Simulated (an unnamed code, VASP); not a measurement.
# Sb2S3 (Stibnite): VASP beside the unnamed code, part 2 of 2

Aim: how closely do two programs agree when they are given the same cell, functional and k mesh? The cell is taken from a series of runs on this material, whose earlier steps may have relaxed, scaled, displaced or heated it; both programs get it as it stands.

VASP 6.6.1 and the unnamed code.

So far: The structure; the unnamed code: relaxation of cell and atoms, PBEsol.

### Step 3. VASP: relaxation of cell and atoms, PBEsol

Level of this step: PBEsol; plane waves and PAW (Sb, S) (VASP).

The same cell, functional and mesh now go to VASP, with its own data sets.

Lines of VASP's logs that name or quote its potential files are left out.

INCAR

```
SYSTEM = Sb2S3
PREC = Accurate
ENCUT = 500
EDIFF = 1E-07
NELM = 120
ISMEAR = 0
SIGMA = 0.01
LREAL = .FALSE.
ALGO = Normal
GGA = PS
NBANDS = 76
LORBIT = 11
LWAVE = .FALSE.
LCHARG = .FALSE.
ISIF = 3
IBRION = 2
NSW = 80
EDIFFG = -0.005
LASPH = .TRUE.
GGA_COMPAT = .FALSE.
NELMIN = 4
EFERMI = MIDGAP
KPAR = 4
```

POSCAR

```
Sb2S3
1.0
   11.3083310000      0.0000000000      0.0000000000
    0.0000000000      3.8301030000      0.0000000000
    0.0000000000      0.0000000000     10.9122680000
Sb S
8 12
Direct
    0.4750036942      0.2500000000      0.3260345145
    0.0249962616      0.7500000000      0.8260345145
    0.9750036942      0.2500000000      0.1739654855
    0.5249962616      0.7500000000      0.6739654855
    0.3475931152      0.7500000000      0.0325098321
    0.1524068406      0.2500000000      0.5325098321
    0.8475931152      0.7500000000      0.4674901679
    0.6524068406      0.2500000000      0.9674901679
    0.2904418875      0.2500000000      0.1914947470
    0.2095580683      0.7500000000      0.6914947470
    0.7904418875      0.2500000000      0.3085052530
    0.7095580683      0.7500000000      0.8085052530
    0.5481601131      0.7500000000      0.1269054242
    0.9518398427      0.2500000000      0.6269054242
    0.0481601131      0.7500000000      0.3730945758
    0.4518398427      0.2500000000      0.8730945758
    0.3742809615      0.7500000000      0.4423140313
    0.1257189943      0.2500000000      0.9423140313
    0.8742809615      0.7500000000      0.0576859687
    0.6257189943      0.2500000000      0.5576859687
```

KPOINTS

```
Automatic mesh
0
Gamma
2 8 2
0 0 0
```

Potentials, in the order of the species: Sb and S (PBE family, release 64).

Started as:

```bash
mpirun -np 4 vasp_std
```

Numbers of over 12 decimals in the logs are rounded to 6 here.

Log:

```text
[banner, memory and clock lines left out]
running    4 mpi-ranks, on    1 nodes
 distrk:  each k-point on    1 cores,    4 groups
 distr:  one band on    1 cores,    1 groups

 POSCAR found type information on POSCAR SbS
 POSCAR found :  2 types and      20 ions
|                                                                             |
|               ----> ADVICE to this user running VASP <----                  |
|                                                                             |
|     You have a (more or less) 'large supercell' and for larger cells it     |
|     might be more efficient to use real-space projection operators.         |
|     Therefore, try LREAL= Auto in the INCAR file.                           |
|     Mind: For very accurate calculation, you might also keep the            |
|     reciprocal projection scheme (i.e. LREAL=.FALSE.).                      |
|                                                                             |

|                                                                             |
|               ----> ADVICE to this user running VASP <----                  |
|                                                                             |
|     You enforced a specific xc type in the INCAR file but a different       |
|     [... a line on the potential file left out ...]
|     I HOPE YOU KNOW WHAT YOU ARE DOING!                                     |
|                                                                             |

 LDA part: xc-table for (Slater+PW92), standard interpolation
 POSCAR, INCAR and KPOINTS ok, starting setup
 FFT: planning ... GRIDC
 FFT: planning ... GRID_SOFT
 FFT: planning ... GRID
 WAVECAR not read
 entering main loop
       N       E                     dE             d eps       ncg     rms          rms(c)
DAV:   1     0.675988990585E+03    0.67599E+03   -0.41915E+04  3040   0.120E+03
DAV:   2    -0.179391557716E+02   -0.69393E+03   -0.65870E+03  3700   0.213E+02
DAV:   3    -0.961149465027E+02   -0.78176E+02   -0.76358E+02  3736   0.781E+01
DAV:   4    -0.983601993665E+02   -0.22453E+01   -0.22205E+01  3784   0.143E+01
DAV:   5    -0.984377049908E+02   -0.77506E-01   -0.77369E-01  3976   0.262E+00    0.204E+01
DAV:   6    -0.949635427263E+02    0.34742E+01   -0.67270E+00  3376   0.704E+00    0.145E+01
DAV:   7    -0.949381038975E+02    0.25439E-01   -0.21005E+00  3696   0.347E+00    0.411E+00
DAV:   8    -0.948988143420E+02    0.39290E-01   -0.18411E-01  3512   0.130E+00    0.163E+00
DAV:   9    -0.948992556824E+02   -0.44134E-03   -0.25522E-02  3712   0.565E-01    0.402E-01
DAV:  10    -0.948993419419E+02   -0.86259E-04   -0.23039E-03  3620   0.167E-01    0.158E-01
DAV:  11    -0.948995150236E+02   -0.17308E-03   -0.43485E-04  3880   0.643E-02    0.737E-02
DAV:  12    -0.948995628491E+02   -0.47825E-04   -0.50710E-05  3708   0.256E-02    0.275E-02
DAV:  13    -0.948995940577E+02   -0.31209E-04   -0.38841E-05  3384   0.193E-02    0.165E-02
DAV:  14    -0.948995962857E+02   -0.22280E-05   -0.29400E-06  3880   0.512E-03    0.937E-03
DAV:  15    -0.948995982755E+02   -0.19898E-05   -0.16299E-06  3364   0.357E-03    0.221E-03
DAV:  16    -0.948995982451E+02    0.30465E-07   -0.11413E-07  2552   0.106E-03
   1 F= -.94899598E+02 E0= -.94899598E+02  d E =-.948996E+02
[... from here on, the cycles between the ionic steps are left out ...]
   2 F= -.94899967E+02 E0= -.94899967E+02  d E =-.368601E-03
   3 F= -.94899972E+02 E0= -.94899972E+02  d E =-.373287E-03
   4 F= -.94900262E+02 E0= -.94900262E+02  d E =-.290687E-03
   5 F= -.94900333E+02 E0= -.94900333E+02  d E =-.361035E-03
   6 F= -.94900428E+02 E0= -.94900428E+02  d E =-.952769E-04
   7 F= -.94900455E+02 E0= -.94900455E+02  d E =-.122912E-03
   8 F= -.94900499E+02 E0= -.94900499E+02  d E =-.437643E-04
   9 F= -.94900502E+02 E0= -.94900502E+02  d E =-.463699E-04
  10 F= -.94900522E+02 E0= -.94900522E+02  d E =-.198540E-04
  11 F= -.94900518E+02 E0= -.94900518E+02  d E =-.160265E-04
 curvature:  -0.82 expect dE=-0.257E-04 dE for cont linesearch -0.295E-08
 trial: gam= 0.90866 g(F)=  0.179E-04 g(S)=  0.133E-04 ort =-0.477E-06 (trialstep = 0.113E+01)
 search vector abs. value=  0.827E-04
 bond charge predicted
       N       E                     dE             d eps       ncg     rms          rms(c)
DAV:   1    -0.949005516706E+02   -0.33720E-04   -0.35994E-03  3056   0.162E-01    0.448E-02
DAV:   2    -0.949005480224E+02    0.36482E-05   -0.26607E-04  3620   0.483E-02    0.211E-02
DAV:   3    -0.949005429237E+02    0.50987E-05   -0.11020E-05  3756   0.104E-02    0.125E-02
DAV:   4    -0.949005405653E+02    0.23585E-05   -0.50953E-06  3372   0.637E-03    0.519E-03
DAV:   5    -0.949005408371E+02   -0.27185E-06   -0.10346E-06  3696   0.299E-03    0.237E-03
DAV:   6    -0.949005409586E+02   -0.12151E-06   -0.13351E-07  1808   0.112E-03    0.142E-03
DAV:   7    -0.949005411087E+02   -0.15009E-06   -0.42634E-08  1704   0.681E-04    0.666E-04
DAV:   8    -0.949005411902E+02   -0.81471E-07   -0.16633E-08  1664   0.421E-04
  12 F= -.94900541E+02 E0= -.94900541E+02  d E =-.233143E-04
 trial-energy change:   -0.000023  1 .order   -0.000023   -0.000035   -0.000011
 step:   1.6824(harm=  1.6824)  dis= 0.00085  next Energy=   -94.900544 (dE=-0.258E-04)
 reached required accuracy - stopping structural energy minimisation
```

From OUTCAR (step 3):

```text
ion  position               nearest neighbor table
   1  0.475  0.250  0.326-   9 2.55  17 2.56  17 2.56  13 3.01  13 3.01  20 3.05
   2  0.025  0.750  0.826-  10 2.55  18 2.56  18 2.56  14 3.01  14 3.01  19 3.05
   3  0.975  0.250  0.174-  11 2.55  19 2.56  19 2.56  15 3.01  15 3.01  18 3.05
   4  0.525  0.750  0.674-  12 2.55  20 2.56  20 2.56  16 3.01  16 3.01  17 3.05
   5  0.348  0.750  0.033-  13 2.49   9 2.66   9 2.66  16 2.84  16 2.84
   6  0.152  0.250  0.533-  14 2.49  10 2.66  10 2.66  15 2.84  15 2.84
   7  0.848  0.750  0.467-  15 2.49  11 2.66  11 2.66  14 2.84  14 2.84
   8  0.652  0.250  0.967-  16 2.49  12 2.66  12 2.66  13 2.84  13 2.84
   9  0.290  0.250  0.191-   1 2.55   5 2.66   5 2.66
  10  0.210  0.750  0.691-   2 2.55   6 2.66   6 2.66
  11  0.790  0.250  0.309-   3 2.55   7 2.66   7 2.66
  12  0.710  0.750  0.809-   4 2.55   8 2.66   8 2.66
  13  0.548  0.750  0.127-   5 2.49   8 2.84   8 2.84   1 3.01   1 3.01
  14  0.952  0.250  0.627-   6 2.49   7 2.84   7 2.84   2 3.01   2 3.01
  15  0.048  0.750  0.373-   7 2.49   6 2.84   6 2.84   3 3.01   3 3.01
  16  0.452  0.250  0.873-   8 2.49   5 2.84   5 2.84   4 3.01   4 3.01
  17  0.374  0.750  0.442-   1 2.56   1 2.56   4 3.05
  18  0.126  0.250  0.942-   2 2.56   2 2.56   3 3.05
  19  0.874  0.750  0.058-   3 2.56   3 2.56   2 3.05
  20  0.626  0.250  0.558-   4 2.56   4 2.56   1 3.05

  LATTYP: Found a simple orthorhombic cell.
 ALAT       =     3.8301030000
 B/A-ratio  =     2.8490795156
 C/A-ratio  =     2.9524874396

 Subroutine GETGRP returns: Found  8 space group operations
 (whereof  2 operations were pure point group operations)

The static configuration has the point symmetry S_2 .
 The point group associated with its full space group is D_2h.

 Found     20 irreducible k-points:

   k-points           NKPTS =     20   k-points in BZ     NKDIM =     20   number of bands    NBANDS=     76

   dimension x,y,z NGX =    84 NGY =   28 NGZ =   80
   dimension x,y,z NGXF=   168 NGYF=   56 NGZF=  160

   ENCUT  =  500.0 eV  36.75 Ry    6.06 a.u.  20.62  6.98 19.90*2*pi/ulx,y,z

   NELECT =     112.0000    total number of electrons

 k-points in reciprocal lattice and weights: Automatic mesh
   0.00000000  0.00000000  0.00000000       0.031
   0.50000000  0.00000000  0.00000000       0.031
   0.00000000  0.12500000  0.00000000       0.062
   0.50000000  0.12500000  0.00000000       0.062
   0.00000000  0.25000000  0.00000000       0.062
   0.50000000  0.25000000  0.00000000       0.062
   0.00000000  0.37500000  0.00000000       0.062
   0.50000000  0.37500000  0.00000000       0.062
   0.00000000  0.50000000  0.00000000       0.031
[...]
0.00000000  0.50000000  0.50000000       0.031
   0.50000000  0.50000000  0.50000000       0.031

 average (electrostatic) potential at core
       1 -87.0853       2 -87.0853       3 -87.0853       4 -87.0853       5 -87.0998
       6 -87.0998       7 -87.0998       8 -87.0998       9 -85.5587      10 -85.5587
      11 -85.5587      12 -85.5587      13 -85.5727      14 -85.5727      15 -85.5727
      16 -85.5727      17 -85.4576      18 -85.4576      19 -85.4576      20 -85.4576

 E-fermi :   6.1505

 k-point     1 :       0.0000    0.0000    0.0000
  band No.  band energies     occupation
    ...
     52       5.1499      2.00000
     53       5.2764      2.00000
     54       5.3322      2.00000
     55       5.3815      2.00000
     56       5.5514      2.00000
     57       6.7862      0.00000
     58       7.0195      0.00000
     59       7.0603      0.00000
     60       7.3707      0.00000
     61       7.6371      0.00000
    ...

 k-point     2 :       0.5000    0.0000    0.0000
  band No.  band energies     occupation
    ...
     52       4.9209      2.00000
     53       5.3667      2.00000
     54       5.3667      2.00000
     55       5.5092      2.00000
     56       5.5092      2.00000
     57       6.9909      0.00000
     58       6.9909      0.00000
     59       7.2588      0.00000
     60       7.2588      0.00000
     61       7.5201      0.00000
    ...

 k-point     3 :       0.0000    0.1250    0.0000
  band No.  band energies     occupation
    ...
     52       5.1412      2.00000
     53       5.2394      2.00000
     54       5.2774      2.00000
     55       5.3170      2.00000
     56       5.4082      2.00000
     57       6.9392      0.00000
     58       7.2721      0.00000
     59       7.3240      0.00000
     60       7.6956      0.00000
     61       7.7510      0.00000
    ...

  Total       -0.0020862     -0.0273804      0.0028509      0.0000000      0.0000000      0.0000000
  in kB       -0.0070912     -0.0930670      0.0096903      0.0000000      0.0000000      0.0000000
  external PRESSURE =      -0.0301560 kB  Pullay stress =       0.0000000 kB

  energy-cutoff  :      500.00
  volume of cell :      471.36
      direct lattice vectors                 reciprocal lattice vectors
    11.286995915  0.000000000  0.000000000     0.088597534  0.000000000  0.000000000
     0.000000000  3.829165623  0.000000000     0.000000000  0.261153499  0.000000000
     0.000000000 -0.000000000 10.906152418     0.000000000 -0.000000000  0.091691365

 POSITION                                       TOTAL-FORCE (eV/Angst)
 -----------------------------------------------------------------------------------
      5.36666      0.95729      3.55586         0.001254      0.000000     -0.004602
      0.27683      2.87187      9.00894        -0.001254      0.000000     -0.004602
     11.01016      0.95729      1.89721         0.001254     -0.000000      0.004602
      5.92033      2.87187      7.35029        -0.001254     -0.000000      0.004602
      3.91791      2.87187      0.35168        -0.001301     -0.000000      0.001291
      1.72558      0.95729      5.80476         0.001301     -0.000000      0.001291
      9.56141      2.87187      5.10139        -0.001301      0.000000     -0.001291
      7.36908      0.95729     10.55447         0.001301      0.000000     -0.001291
      3.27421      0.95729      2.08906         0.000648     -0.000000      0.001963
      2.36928      2.87187      7.54213        -0.000648     -0.000000      0.001963
      8.91771      0.95729      3.36402         0.000648      0.000000     -0.001963
      8.01278      2.87187      8.81709        -0.000648      0.000000     -0.001963
      6.18968      2.87187      1.38460         0.001175     -0.000000      0.000730
     10.74081      0.95729      6.83768        -0.001175      0.000000      0.000730
      0.54618      2.87187      4.06847         0.001175     -0.000000     -0.000730
      5.09732      0.95729      9.52155        -0.001175     -0.000000     -0.000730
      4.22219      2.87187      4.82682         0.001208      0.000000     -0.001124
      1.42131      0.95729     10.27990        -0.001208      0.000000     -0.001124
      9.86568      2.87187      0.62625         0.001208      0.000000      0.001124
      7.06481      0.95729      6.07933        -0.001208     -0.000000      0.001124
 -----------------------------------------------------------------------------------
    total drift:                                0.000107      0.000000      0.000670

  FREE ENERGIE OF THE ION-ELECTRON SYSTEM (eV)
  ---------------------------------------------------
  free  energy   TOTEN  =       -94.9005411902 eV

  energy  without entropy=      -94.9005411902  energy(sigma->0) =      -94.90054119

 reached required accuracy - stopping structural energy minimisation

 total charge
# of ion       s       p       d       tot
------------------------------------------
    1        1.300   0.909   0.071   2.281
    2        1.300   0.909   0.071   2.281
    3        1.300   0.909   0.071   2.281
    4        1.300   0.909   0.071   2.281
    5        1.301   0.902   0.073   2.276
    6        1.301   0.902   0.073   2.276
    7        1.301   0.902   0.073   2.276
    8        1.301   0.902   0.073   2.276
    9        1.361   2.294   0.000   3.655
   10        1.361   2.294   0.000   3.655
   11        1.361   2.294   0.000   3.655
   12        1.361   2.294   0.000   3.655
   13        1.357   2.304   0.000   3.661
   14        1.357   2.304   0.000   3.661
   15        1.357   2.304   0.000   3.661
   16        1.357   2.304   0.000   3.661
   17        1.357   2.300   0.000   3.657
   18        1.357   2.300   0.000   3.657
   19        1.357   2.300   0.000   3.657
   20        1.357   2.300   0.000   3.657
--------------------------------------------------
tot         26.705  34.837   0.578  62.119

[... 3 further parts left out ...]
```

The run keeps the 8 symmetry operations of its start, so it cannot find a distortion of lower symmetry.

### Step 4. Side by side

Known differences besides the potentials themselves: fixed occupations in the unnamed code, narrow Gaussian smearing in VASP; the data sets hold 192 valence electrons in the unnamed code (on its PAW soft_1 files) and 112 in VASP; the cutoff is 420 eV in the unnamed code and 500 eV in VASP; the unnamed code makes its cores anew for this functional, VASP keeps those of its PBE data sets. Total energies have different zeros and are not compared.

Compared:

| quantity | unnamed code | VASP | difference |
| --- | --- | --- | --- |
| volume (Å³) | 472.71 | 471.36 | +0.29 % |
| edge a after relaxation, in the typed setting (Å) | 11.301 | 11.287 | +0.12 % |
| edge b after relaxation, in the typed setting (Å) | 3.831 | 3.829 | +0.04 % |
| edge c after relaxation, in the typed setting (Å) | 10.919 | 10.906 | +0.12 % |

### Step 5. Summary of results

```json
{
 "difference in volume (relaxation of cell and atoms, PBEsol)": "0.29 %"
}
```

The difference in volume is 0.29 % (relaxation of cell and atoms, PBEsol), within the 1.2 % picked in this series as the mark of a large difference, as far as the stopping tolerances let one tell. The data sets hold unlike numbers of valence electrons (192 in the unnamed code and 112 in VASP), so part of the differences may come from the potentials. 1 further pair of this series is not shown here. How closely two codes agree says nothing of how well the functional describes the real material.

[Lines on the potential files, build, host, timing and source positions are cut from VASP's logs without a mark.]

[Logs are printed without paths, hosts, clocks, repeated set-up lines and the standing remarks that a program may print on its own settings, such as how far it seeks lower states.]

[Hosts, paths, dates, database ids (printed as entryN), source tags and the programs' standing remarks are cut or masked in the printed files.]

[VASP runs that did not converge can be left out without a line of their own.]
